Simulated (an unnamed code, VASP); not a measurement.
# One calculation of Be5Pt, two programs

The input INCAR:

```
ALGO     = Normal         # electronic algorithm
EDIFF    = 1E-6           # SCF threshold, eV
ENCUT    = 600            # plane-wave cutoff, eV
GGA_COMPAT= False        
ISIF     = 2              # what is computed and relaxed
ISMEAR   = -1             # smearing method
LASPH    = True           # aspherical terms in the spheres
LCHARG   = False          # write CHGCAR
LREAL    = False          # projectors in reciprocal space
LWAVE    = False          # write WAVECAR
NBANDS   = 19             # bands
NELM     = 120            # most SCF steps
PREC     = Accurate       # precision mode
SIGMA    = 0.15           # smearing width, eV
```

KPOINTS

```
k-points
0
Gamma
  7 7 7
```

Contents of POSCAR:

```
Be5Pt
1.0
    0.0000000000      2.9813020000      2.9813020000
    2.9813020000      0.0000000000      2.9813020000
    2.9813020000      2.9813020000      0.0000000000
Be Pt
5 1
Direct
    0.2500000000      0.2500000000      0.2500000000
    0.6242630000      0.6242630000      0.1272120000
    0.6242630000      0.1272120000      0.6242630000
    0.1272120000      0.6242630000      0.6242630000
    0.6242630000      0.6242630000      0.6242630000
    0.0000000000      0.0000000000      0.0000000000
```

Input for the unnamed code:

```yaml
crystal:
  lattice:
    - [0.0, 2.981302, 2.981302]
    - [2.981302, 0.0, 2.981302]
    - [2.981302, 2.981302, 0.0]
  atoms:
    - { symbol: Be, position: [0.25, 0.25, 0.25] }
    - { symbol: Be, position: [0.624263, 0.624263, 0.127212] }
    - { symbol: Be, position: [0.624263, 0.127212, 0.624263] }
    - { symbol: Be, position: [0.127212, 0.624263, 0.624263] }
    - { symbol: Be, position: [0.624263, 0.624263, 0.624263] }
    - { symbol: Pt, position: [0.0, 0.0, 0.0] }
kpoints:
  mp_grid:
    grid: [7, 7, 7]
hamiltonian:
  xc: lda
scf:
  occupations:
    method: fermi_dirac
    width: 0.15
output:
  stress: true
```

Alike in both runs: task single point; functional LDA; k mesh 7 × 7 × 7; occupations fermi-dirac, width 0.15 eV; no spin polarisation.

```csv
,VASP,unnamed code
version,VASP 6.6.1,unnamed code
potentials or method,"VASP PAW LDA potentials, release 64 (Be, Pt)","plane waves, PAW"
plane-wave cutoff (eV),600,420
valence electrons in the cell,20,28
```

```csv
,VASP,unnamed code,unnamed code less VASP
pressure (GPa),-6.1,-6.7,-0.65
```

LDA's correlation is that of Perdew and Zunger in VASP and of Perdew and Wang (1992) in the unnamed code. VASP's potentials hold 20 valence electrons a cell and the unnamed code's 28, so a difference there can come from the potentials and not from the codes. The unnamed code's warnings: structure snapped to symmetry.

Neither program's run includes spin-orbit coupling.
